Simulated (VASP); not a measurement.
## ZrGe2S: single point with PBE

Slab: ZrGe2S, a slab with vacuum.

```
CELL_PARAMETERS angstrom
3.62600 0.00000 0.00000
0.00000 3.62600 0.00000
0.00000 0.00000 23.01900
ATOMIC_POSITIONS crystal
Ge 0.00000 0.00000 0.32582
Ge 0.50000 0.50000 0.32582
Ge 0.00000 0.00000 0.67418
Ge 0.50000 0.50000 0.67418
Zr 0.00000 0.50000 0.42197
Zr 0.50000 0.00000 0.57803
S 0.50000 0.00000 0.45750
S 0.00000 0.50000 0.54250
```

The cell isn't the ideal one: the (0 0 1) slab of ZrGeS, cut from the database cell, not relaxed.

```json
{
 "Program": "VASP 6.6.1",
 "Task": "single point",
 "Functional": "PBE",
 "Potentials or basis": "VASP PAW PBE potentials, release 64 (Ge_d, Zr_sv, S)",
 "Cutoff": "520 eV",
 "k mesh": "7 × 7 × 1",
 "Occupations": "fermi-dirac, width 0.05 eV",
 "Spin": "no spin polarisation",
 "Dipole correction": "yes",
 "Further INCAR settings": "ALGO = Normal; EDIFF = 1e-07; NBANDS = 56"
}
```

- Largest force: 1.436 eV/Å
- Band gap on the k mesh: none (metal or under the smearing width)

Forces on the atoms (eV/Å):
```
Ge   0.000  0.000 -0.671
Ge   0.000  0.000 -0.671
Ge   0.000  0.000  0.671
Ge   0.000  0.000  0.671
Zr   0.000  0.000  1.436
Zr   0.000  0.000 -1.436
S    0.000  0.000  0.103
S    0.000  0.000 -0.103
```

Levels at points of the mesh, in eV from the Fermi level:
| k point | band 43 | band 44 | band 45 | band 46 | band 47 | band 48 | band 49 | band 50 |
| --- | --- | --- | --- | --- | --- | --- | --- | --- |
| (0.00, 0.00, 0.00) | -1.68 | -1.67 | -1.67 | -1.08 | -0.28 | 0.03 | 1.43 | 1.55 |

It took 2.8 min on 1 thread of Intel(R) Xeon(R) 6975P-C (Granite Rapids), with other jobs on the host, peak memory 0.42 GiB.
